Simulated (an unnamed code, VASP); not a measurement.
# Ga2O3: VASP beside the unnamed code

Wanted: the spread between two codes on one cell, functional and k mesh. The cell is taken from a series of runs on this material, whose earlier steps may have relaxed, scaled, displaced or heated it; both programs get it as it stands.

Main program and level: unnamed code; plane waves, with VASP 6.6.1 beside it; PBE.

**1. The starting structure**

It takes space group C2/m (No. 12, monoclinic). Conventional cell: a = 11.725 Å, b = 3.037 Å, c = 5.785 Å, α = 90.00°, β = 103.30°, γ = 90.00°. Nearest to Ga lie 4 O at 1.82 to 1.84 Å. Nearest to Ga lie 6 O at 1.89 to 2.04 Å. Nearest to O lie 3 Ga at 1.82 to 1.95 Å. Nearest to O lie 4 Ga at 1.84 to 2.04 Å. Nearest to O lie 3 Ga at 1.83 to 1.89 Å. Farther neighbours and most contacts between anions are not listed.

Structure file:

```xyz
10
Lattice="5.8627 -1.5186 0.0000 5.8627 1.5186 0.0000 -1.3305 0.0000 5.6300" Properties=species:S:1:pos:R:3 pbc="T T T"
Ga    0.0578    0.0000    4.5344
Ga   10.3371    0.0000    1.0956
Ga    7.3081    0.0000    1.7794
Ga    3.0868    0.0000    3.8506
O     1.9173    0.0000    0.6495
O     8.4776    0.0000    4.9805
O     1.2415    0.0000    3.1206
O     9.1534    0.0000    2.5095
O     5.4585    0.0000    1.3740
O     4.9364    0.0000    4.2560
```

**2. VASP: single point, PBE, pair 1**

With cell and atoms fixed, the geometry can't cause a difference; cores, projectors, grids and the points listed under the comparison can.

Lines of VASP's logs that name or quote its potential files are left out.

The input, INCAR:

```
SYSTEM = Ga2O3
PREC = Accurate
ENCUT = 600
EDIFF = 1E-06
NELM = 120
ISMEAR = -1
SIGMA = 0.02
LREAL = .FALSE.
ALGO = Normal
GGA = PE
NBANDS = 54
LORBIT = 11
LWAVE = .FALSE.
LCHARG = .FALSE.
ISIF = 2
LASPH = .TRUE.
GGA_COMPAT = .FALSE.
EFERMI = MIDGAP
KPAR = 2
```

The input, POSCAR:

```
Ga2O3
1.0
    5.8627200000     -1.5185500000      0.0000000000
    5.8627200000      1.5185500000      0.0000000000
   -1.3305493401      0.0000000000      5.6300087380
Ga O
4 6
Direct
    0.0963248010      0.0963248010      0.8053932869
    0.9036751990      0.9036751990      0.1946067131
    0.6591308669      0.6591308669      0.3160601880
    0.3408691331      0.3408691331      0.6839398120
    0.1766039467      0.1766039467      0.1153709130
    0.8233960533      0.8233960533      0.8846290870
    0.1687792186      0.1687792186      0.5542711411
    0.8312207814      0.8312207814      0.4457288589
    0.4932228810      0.4932228810      0.2440502619
    0.5067771190      0.5067771190      0.7559497381
```

The input, KPOINTS:

```
Automatic mesh
0
Gamma
8 8 4
0 0 0
```

Potentials, in the order of the species: Ga_d and O (PBE family, release 64).

On the command line:

```sh
> mpirun -np 2 vasp_std
```

Numbers of over 12 decimals in the logs are rounded to 6 here.

The program printed:

```text
[banner, memory and clock lines left out]
running    2 mpi-ranks, on    1 nodes
 distrk:  each k-point on    1 cores,    2 groups
 distr:  one band on    1 cores,    1 groups

 POSCAR found type information on POSCAR GaO
 POSCAR found :  2 types and      10 ions
 LDA part: xc-table for (Slater+PW92), standard interpolation
 POSCAR, INCAR and KPOINTS ok, starting setup
 FFT: planning ... GRIDC
 FFT: planning ... GRID_SOFT
 FFT: planning ... GRID
 WAVECAR not read
 entering main loop
       N       E                     dE             d eps       ncg     rms          rms(c)
DAV:   1     0.128646070770E+04    0.12865E+04   -0.43837E+04 10054   0.331E+03
DAV:   2     0.221778724623E+03   -0.10647E+04   -0.10031E+04  8528   0.878E+02
DAV:   3    -0.455887928057E+02   -0.26737E+03   -0.25972E+03  9730   0.281E+02
DAV:   4    -0.675821999249E+02   -0.21993E+02   -0.21744E+02 10194   0.863E+01
DAV:   5    -0.684451868148E+02   -0.86299E+00   -0.86091E+00 11208   0.173E+01    0.178E+01
DAV:   6    -0.590331113479E+02    0.94121E+01   -0.31563E+01 15530   0.653E+01    0.477E+00
DAV:   7    -0.592375643717E+02   -0.20445E+00   -0.36047E+00  9372   0.105E+01    0.345E+00
DAV:   8    -0.592224792776E+02    0.15085E-01   -0.53825E-01 12738   0.831E+00    0.132E+00
DAV:   9    -0.591857918674E+02    0.36687E-01   -0.18583E-01 12766   0.595E+00    0.187E-01
DAV:  10    -0.591875356737E+02   -0.17438E-02   -0.18946E-02 11158   0.122E+00    0.149E-01
DAV:  11    -0.591878362505E+02   -0.30058E-03   -0.26008E-03 10312   0.611E-01    0.727E-02
DAV:  12    -0.591879115364E+02   -0.75286E-04   -0.68866E-04 11658   0.528E-01    0.163E-02
DAV:  13    -0.591879267886E+02   -0.15252E-04   -0.14104E-04 11844   0.112E-01    0.101E-02
DAV:  14    -0.591879271638E+02   -0.37522E-06   -0.38786E-05 10282   0.582E-02    0.924E-03
DAV:  15    -0.591879260671E+02    0.10967E-05   -0.50317E-06  9946   0.266E-02    0.328E-03
DAV:  16    -0.591879260683E+02   -0.11842E-08   -0.22342E-06  5798   0.164E-02
   1 F= -.59187926E+02 E0= -.59187926E+02  d E =0.000000E+00
```

OUTCAR, selected parts (step 2):

```text
ion  position               nearest neighbor table
   1  0.096  0.096  0.805-   5 1.82  10 1.83  10 1.83   7 1.84
   2  0.904  0.904  0.195-   6 1.82   9 1.83   9 1.83   8 1.84
   3  0.659  0.659  0.316-   9 1.89   5 1.95   5 1.95   8 1.98   7 2.04   7 2.04
   4  0.341  0.341  0.684-  10 1.89   6 1.95   6 1.95   7 1.98   8 2.04   8 2.04
   5  0.177  0.177  0.115-   1 1.82   3 1.95   3 1.95
   6  0.823  0.823  0.885-   2 1.82   4 1.95   4 1.95
   7  0.169  0.169  0.554-   1 1.84   4 1.98   3 2.04   3 2.04
   8  0.831  0.831  0.446-   2 1.84   3 1.98   4 2.04   4 2.04
   9  0.493  0.493  0.244-   2 1.83   2 1.83   3 1.89
  10  0.507  0.507  0.756-   1 1.83   1 1.83   4 1.89

  LATTYP: Found a base centered monoclinic cell.
 ALAT       =    11.7254400000
 B/A-ratio  =     0.2590179985
 C/A-ratio  =     0.4933800431
 COS(beta)  =    -0.2299959860

 Subroutine GETGRP returns: Found  4 space group operations
 (whereof  4 operations were pure point group operations)

The static configuration has the point symmetry C_2h.

 Found     78 irreducible k-points:

   k-points           NKPTS =     78   k-points in BZ     NKDIM =     78   number of bands    NBANDS=     54

   dimension x,y,z NGX =    48 NGY =   48 NGZ =   48
   dimension x,y,z NGXF=    96 NGYF=   96 NGZF=   96

   ENCUT  =  600.0 eV  44.10 Ry    6.64 a.u.  12.10 12.10 11.55*2*pi/ulx,y,z

   NELECT =      88.0000    total number of electrons

 k-points in reciprocal lattice and weights: Automatic mesh
   0.00000000  0.00000000  0.00000000       0.004
   0.12500000  0.00000000  0.00000000       0.016
   0.25000000  0.00000000  0.00000000       0.016
   0.37500000  0.00000000  0.00000000       0.016
   0.50000000  0.00000000  0.00000000       0.008
   0.12500000  0.12500000  0.00000000       0.008
   0.25000000  0.12500000  0.00000000       0.016
   0.37500000  0.12500000  0.00000000       0.016
   0.50000000  0.12500000  0.00000000       0.016
[...]
-0.37500000  0.37500000  0.50000000       0.008
   0.50000000  0.50000000  0.50000000       0.004

 average (electrostatic) potential at core
       1 -63.9010       2 -63.9010       3 -63.7372       4 -63.7372       5 -69.2546
       6 -69.2546       7 -69.6727       8 -69.6727       9 -69.5648      10 -69.5648

 E-fermi :   5.6533

 k-point     1 :       0.0000    0.0000    0.0000
  band No.  band energies     occupation
    ...
     40       3.5985      2.00000
     41       3.6062      2.00000
     42       3.8163      2.00000
     43       3.9954      2.00000
     44       4.3219      2.00000
     45       6.9848      0.00000
     46      10.2539      0.00000
     47      11.2534      0.00000
     48      11.4160      0.00000
     49      12.0840      0.00000
    ...

 k-point     2 :       0.1250    0.0000    0.0000
  band No.  band energies     occupation
    ...
     40       3.3578      2.00000
     41       3.4315      2.00000
     42       3.7191      2.00000
     43       3.9180      2.00000
     44       4.3106      2.00000
     45       7.8201      0.00000
     46      10.5323      0.00000
     47      11.6285      0.00000
     48      11.7866      0.00000
     49      12.5737      0.00000
    ...

 k-point     3 :       0.2500    0.0000    0.0000
  band No.  band energies     occupation
    ...
     40       3.2340      2.00000
     41       3.2881      2.00000
     42       3.4720      2.00000
     43       3.7756      2.00000
     44       4.2542      2.00000
     45       9.3163      0.00000
     46      10.8925      0.00000
     47      11.5747      0.00000
     48      12.5568      0.00000
     49      13.1303      0.00000
    ...

  Total       11.1256814      9.1083216     10.0586109      0.0000000      0.0000000     -0.5750921
  in kB      177.8156112    145.5732660    160.7612138      0.0000000      0.0000000     -9.1913789
  external PRESSURE =     161.3833637 kB  Pullay stress =       0.0000000 kB

  energy-cutoff  :      600.00
  volume of cell :      100.25
      direct lattice vectors                 reciprocal lattice vectors
     5.862720000 -1.518550000  0.000000000     0.085284646 -0.329261467  0.020155462
     5.862720000  1.518550000  0.000000000     0.085284646  0.329261467  0.020155462
    -1.330549340  0.000000000  5.630008738     0.000000000  0.000000000  0.177619618

 POSITION                                       TOTAL-FORCE (eV/Angst)
 -----------------------------------------------------------------------------------
      0.05784      0.00000      4.53437         0.007789      0.000000      0.001236
     10.33706      0.00000      1.09564        -0.007789      0.000000     -0.001236
      7.30807      0.00000      1.77942        -0.018734      0.000000     -0.010819
      3.08682      0.00000      3.85059         0.018734      0.000000      0.010819
      1.91725      0.00000      0.64954         0.024653      0.000000     -0.009790
      8.47764      0.00000      4.98047        -0.024653      0.000000      0.009790
      1.24153      0.00000      3.12055        -0.018156      0.000000      0.002248
      9.15337      0.00000      2.50946         0.018156      0.000000     -0.002248
      5.45853      0.00000      1.37401         0.004814      0.000000     -0.000150
      4.93636      0.00000      4.25600        -0.004814      0.000000      0.000150
 -----------------------------------------------------------------------------------
    total drift:                               -0.000000      0.000000      0.000000

  FREE ENERGIE OF THE ION-ELECTRON SYSTEM (eV)
  ---------------------------------------------------
  free  energy   TOTEN  =       -59.1879260683 eV

  energy  without entropy=      -59.1879260683  energy(sigma->0) =      -59.18792607

 total charge
# of ion       s       p       d       tot
------------------------------------------
    1        0.738   0.894  10.296  11.928
    2        0.738   0.894  10.296  11.928
    3        0.665   0.759  10.282  11.706
    4        0.665   0.759  10.282  11.706
    5        1.554   3.524   0.000   5.077
    6        1.554   3.524   0.000   5.077
    7        1.556   3.544   0.000   5.100
    8        1.556   3.544   0.000   5.100
    9        1.546   3.572   0.000   5.119
   10        1.546   3.572   0.000   5.119
--------------------------------------------------
tot         12.118  24.586  41.156  77.859

[... 3 further parts left out ...]
```

The gap is read on the k-mesh alone, so it is an upper bound where the band edges lie off the mesh.

**3. The unnamed code: single point, PBE, pair 1**

The unnamed code runs on its PAW soft_1 files.

The same cell, functional, mesh and smearing now go to the unnamed code, which takes its cutoff from its data sets.

The input, input.yaml:

```yaml
crystal:
  lattice:
    - [5.86272, -1.51855, 0.0]
    - [5.86272, 1.51855, 0.0]
    - [-1.3305493401, 0.0, 5.630008738]
  atoms:
    - { symbol: Ga, position: [0.096324801, 0.096324801, 0.8053932869] }
    - { symbol: Ga, position: [0.903675199, 0.903675199, 0.1946067131] }
    - { symbol: Ga, position: [0.6591308669, 0.6591308669, 0.316060188] }
    - { symbol: Ga, position: [0.3408691331, 0.3408691331, 0.683939812] }
    - { symbol: O, position: [0.1766039467, 0.1766039467, 0.115370913] }
    - { symbol: O, position: [0.8233960533, 0.8233960533, 0.884629087] }
    - { symbol: O, position: [0.1687792186, 0.1687792186, 0.5542711411] }
    - { symbol: O, position: [0.8312207814, 0.8312207814, 0.4457288589] }
    - { symbol: O, position: [0.493222881, 0.493222881, 0.2440502619] }
    - { symbol: O, position: [0.506777119, 0.506777119, 0.7559497381] }
kpoints:
  mp_grid: { grid: [8, 8, 4] }
  band_path:
    path:
      - [0.0, 0.0, 0.0]
      - [-0.2663944, 0.2663944, 0.0]
      - [-0.7336056, -0.2663944, 0.0]
      - [-0.5, -0.5, 0.0]
      - [-0.5, -0.5, 0.5]
      - [-0.74186107, -0.25813893, 0.5]
      - [-0.25813893, 0.25813893, 0.5]
      - [0.0, 0.0, 0.5]
      - [-0.548372214, -0.451627786, 0.5]
    npoints: 1
hamiltonian:
  xc: pbe
  pseudopotentials: { kind: paw, paw: { folder: soft_1 } }
scf:
  occupations: { method: fermi_dirac, width: 0.02 }
  n_extra_bands: 7
output:
  eigenvalues: true
  forces: true
  stress: true
```

On the command line:

```sh
> dft run input.yaml --threads 2 --pin off --max-ram 73728MiB --backend cuda --events-out ev --progress --plain --runs-dir out --devices 1 --max-vram 13GiB
```

The program printed:

```text
scf.n_extra_bands = 7 over 44 filled bands (N_el = 88.0): the run solves 51 bands
GPUs: using 1 of 1 available (devices: 1).
Engine: dft, x86_64-unknown-linux-gnu
Pseudopotentials: kind: paw
Pseudopotential: Ga, paw, valence charge 13, recommended cutoff 420 eV (normal), soft_1/Ga.paw
Pseudopotential: O, paw, valence charge 6, recommended cutoff 420 eV (normal), soft_1/O.paw
Functional definition: PBE
  parameter kappa = 0.804
  parameter beta = 0.066725
  exchange = pbe_x(kappa = kappa, mu = beta*pi^2/3)
  correlation = pbe_c(beta = beta)
device memory: the entry about to start is reckoned to put 3.2 GiB on a device that reports 48.1 GiB free (of which the cap on the GPU budget leaves the run 13.0 GiB)
GPU FFT provider: cuFFT
GPU libraries: cuBLAS 13.8.2, cuFFT 12.4.0, cuSOLVER 12.3.4
Crystal: 10 atoms, lattice volume = 100.246 Å³
Basis set: ecut = 420 eV, 1955 PW (Γ), exchange–correlation on 90×90×80 points (8 copies of the dense FFT grid, shifted against one another)
Bands: 51, of which v1, the nominal top of the filled ones, is band 44 counted from 1 (43 counted from 0)
Symmetry: 4 space group operations
Space group: C2/m (ITA 12), of the structure as read, at distance tolerance 4.6e-5 Å
k-points: 78 of 256
Non-local potential: Ga, projectors of the file, l = 0: 2, l = 1: 2, l = 2: 3, l = 3: 1
Non-local potential: O, projectors of the file, l = 0: 2, l = 1: 2, l = 2: 1
PAW form: soft (Blöchl's): semilocal exchange-correlation on the pseudo side does not see the compensation charge
PAW one-centre angular grid: Ga, 590 points (default); XC on 64 Gauss nodes
PAW one-centre angular grid: O, 110 points (default); XC on 64 Gauss nodes
Initial density: superposition of atomic densities (chi_scale 0.1, normalization cell, long waves kept (reshape's long-wave potential 0.04 eV rms))
Initial wavefunctions: pseudopotential atomic-orbital guess
GPU buffer pool allocated for 81000 grid points (all kernels)
GPU transforms: local potential and band sums: pruned to the plane-wave sphere, on 45×45×40
Functional: x = pbe(κ = 0.804, μ = 0.219515), c = pbe(β = 0.066725)
SCF iter   1: F=—  HF=-18542.239028 eV  |F-HF|=—  |Δ(HF+E_count)|=         —  Δρ=1.26e-1  dr2=7.85e0  ethr=3.10e-3  ⟨swp⟩=6.4  Hψ=13099  notcnv=0
preconditioner: auto → Resta (q_TF=auto, 2.670 Å⁻¹)  ε∞=4.7  [insulator: Δε(μ)=3.155 eV  Ē_g=18.136 eV  σ=0.020 eV  W_gap=1.00  n_scr=32 (ndim 8)  ℏωp=34.8 eV  f_vac=0.000  D(μ)=0.00/eV (n_scr^D=0)  ε∞_Penn≈4.7]
SCF iter   2: F=—  HF=-18540.260481 eV  |F-HF|=—  |Δ(HF+E_count)|=    1.98e0  Δρ=5.60e-2  dr2=1.50e0  ethr=3.10e-3  ⟨swp⟩=2.1  Hψ=8151  notcnv=0  defer=153
SCF iter   3: F=—  HF=-18539.738112 eV  |F-HF|=—  |Δ(HF+E_count)|=   5.22e-1  Δρ=1.67e-2  dr2=2.05e-1  ethr=1.70e-3  ⟨swp⟩=3.0  Hψ=6053  notcnv=0  defer=153
SCF iter   4: F=—  HF=-18539.688212 eV  |F-HF|=—  |Δ(HF+E_count)|=   4.99e-2  Δρ=5.16e-3  dr2=1.99e-2  ethr=2.33e-4  ⟨swp⟩=2.0  Hψ=7183  notcnv=0  defer=153
SCF iter   5: F=—  HF=-18539.700688 eV  |F-HF|=—  |Δ(HF+E_count)|=   1.25e-2  Δρ=2.65e-3  dr2=5.00e-3  ethr=2.27e-5  ⟨swp⟩=2.0  Hψ=7486  notcnv=0  defer=153
SCF iter   6: F=—  HF=-18539.703750 eV  |F-HF|=—  |Δ(HF+E_count)|=   3.06e-3  Δρ=4.92e-4  dr2=2.58e-4  ethr=5.69e-6  ⟨swp⟩=2.0  Hψ=7182  notcnv=0  defer=153
SCF iter   7: F=—  HF=-18539.703595 eV  |F-HF|=—  |Δ(HF+E_count)|=   1.55e-4  Δρ=3.48e-4  dr2=9.19e-5  ethr=2.93e-7  ⟨swp⟩=2.0  Hψ=7329  notcnv=0  defer=153
SCF iter   8: F=—  HF=-18539.703927 eV  |F-HF|=—  |Δ(HF+E_count)|=   3.33e-4  Δρ=6.61e-5  dr2=3.28e-6  ethr=1.04e-7  ⟨swp⟩=2.0  Hψ=7214  notcnv=0  defer=153
SCF iter   9: F=—  HF=-18539.703931 eV  |F-HF|=—  |Δ(HF+E_count)|=   3.63e-6  Δρ=1.55e-5  dr2=2.25e-7  ethr=3.73e-9  ⟨swp⟩=2.0  Hψ=7159  notcnv=0  defer=153
SCF iter  10: F=—  HF=-18539.703931 eV  |F-HF|=—  |Δ(HF+E_count)|=   2.27e-7  Δρ=1.10e-5  dr2=8.38e-8  ethr=1.14e-10  ⟨swp⟩=10.8  Hψ=17840  notcnv=0
SCF iter  11: F=-18539.703931 eV  HF=-18539.703931 eV  |F-HF|=3.85e-9  |Δ(HF+E_count)|=   6.04e-8  Δρ=2.23e-6  dr2=4.16e-9  ethr=9.52e-11  ⟨swp⟩=4.0  Hψ=14389  notcnv=0
SCF 1 converged in 11 iterations: F = -18539.703931 eV  dr2 = 4.16e-9
  greatest PAW one-centre occupation: 0.998 electrons in one spin orbital (limit 2), on the Ga atom at site 3 (counted from 0), in its partial waves of l = 2
device memory: the entry about to start is reckoned to put 2.1 GiB on a device that reports 50.1 GiB free (of which the cap on the GPU budget leaves the run 13.0 GiB)
NSCF: frozen V_eff on 9 k-points
SCF converged after 11 iterations
Free energy (F): -18539.703931 eV
Harris-Foulkes:  -18539.703931 eV  (|F-HF|=3.85e-9)
Internal energy: -18539.703931 eV  (E = F + TS)
E sigma→0 (E₀):  -18539.703931 eV
Fermi energy:    10.147463 eV
--- Per-component energies (eV) ---
  E_band       = -41.007178
  E_kinetic    = 1471.504805
  E_local      = -6734.566619  (includes V_loc(G=0)·N_el)
  E_nonlocal   = -30.709116
  E_hartree    = 3990.468591
  E_xc         = -679.730490
  E_vxc        = -769.762565  (∫ρ·V_xc dr)
  E_paw        = -8983.880185  (= ΣΔE_a)
  E_vpaw       = -1958.416021  (= ΣTr[D̂ρ^β])
  E_aug_tail   = 0.003820  (compensation charges beyond the density's cutoff)
  E_ewald      = -7572.794736
  E_smearing   = -0.000000  (= −TS)
  E_closure    = 0.000000  (closes the sum)
  Σ components = -18539.703931   (vs F -18539.703931, Δ=0.00e0)
--- Forces (eV/Å), atoms counted from 1 ---
  atom   1  Ga     0.00115294     0.00000000    -0.00068138
  atom   2  Ga    -0.00115294     0.00000000     0.00068138
  atom   3  Ga    -0.00105025     0.00000000    -0.00215205
  atom   4  Ga     0.00105025     0.00000000     0.00215205
  atom   5  O     -0.00080586     0.00000000     0.00362965
  atom   6  O      0.00080586     0.00000000    -0.00362965
  atom   7  O      0.00355920     0.00000000    -0.00102601
  atom   8  O     -0.00355920     0.00000000     0.00102601
  atom   9  O      0.00189842     0.00000000    -0.00191640
  atom  10  O     -0.00189842     0.00000000     0.00191640
  max |Σ_I F_I| component: 1.08e-18 eV/Å
--- Stress (GPa, compression-positive) ---
       17.461858       0.000000      -0.946438
        0.000000      14.055452       0.000000
       -0.946438       0.000000      15.678412
  P = ⅓ Tr σ = 15.7319 GPa (157.319 kbar)
--- Band table (eV; the first three rows and the last of 78) ---
  k-point 0: bands = [... 40 lower, 8.0749, 8.2849, 8.4622, 8.7904, 11.4698, 14.7485, 15.7446, 15.9044, ... 3 higher]
  k-point 1: bands = [... 40 lower, 8.0828, 8.2023, 8.2722, 8.5345, 12.3841, 14.8829, 15.7267, 15.9131, ... 3 higher]
  k-point 2: bands = [... 40 lower, 7.9501, 8.1018, 8.3611, 8.4801, 13.8122, 13.9531, 15.9680, 16.0202, ... 3 higher]
  k-point 77: bands = [... 40 lower, 8.1442, 8.2635, 8.3342, 8.6991, 14.2843, 14.3772, 15.4489, 15.4724, ... 3 higher]
```

Run time: 15 s. Hardware: 1 × NVIDIA H100 80GB HBM3 (shared by up to 6 runs) with 2 threads of AMD EPYC 7R13 (Zen 3), shared host; peak memory 0.96 GiB.

**4. Side by side**

Known differences besides the potentials themselves: the cutoff is 420 eV in the unnamed code and 600 eV in VASP. Total energies have different zeros and are not compared.

The two programs side by side:

| quantity | unnamed code | VASP | difference |
| --- | --- | --- | --- |
| pressure (GPa) | 15.73 | 16.14 | -0.41 |
| gap on the k mesh (eV) | 2.679 | 2.663 | +0.016 |

The largest component of a force difference here is 25 meV/Å. A gap on the mesh is an upper bound, since the band edges may lie between its points.

[end of part 1 of 2]

[Lines on the potential files, build, host, timing and source positions are cut from VASP's logs without a mark.]

[Logs are printed without paths, hosts, clocks, repeated set-up lines and the standing remarks that a program may print on its own settings, such as how far it seeks lower states.]

[Hosts, paths, dates, database ids (printed as entryN), source tags and the programs' standing remarks are cut or masked in the printed files.]

[VASP runs that did not converge can be left out without a line of their own.]
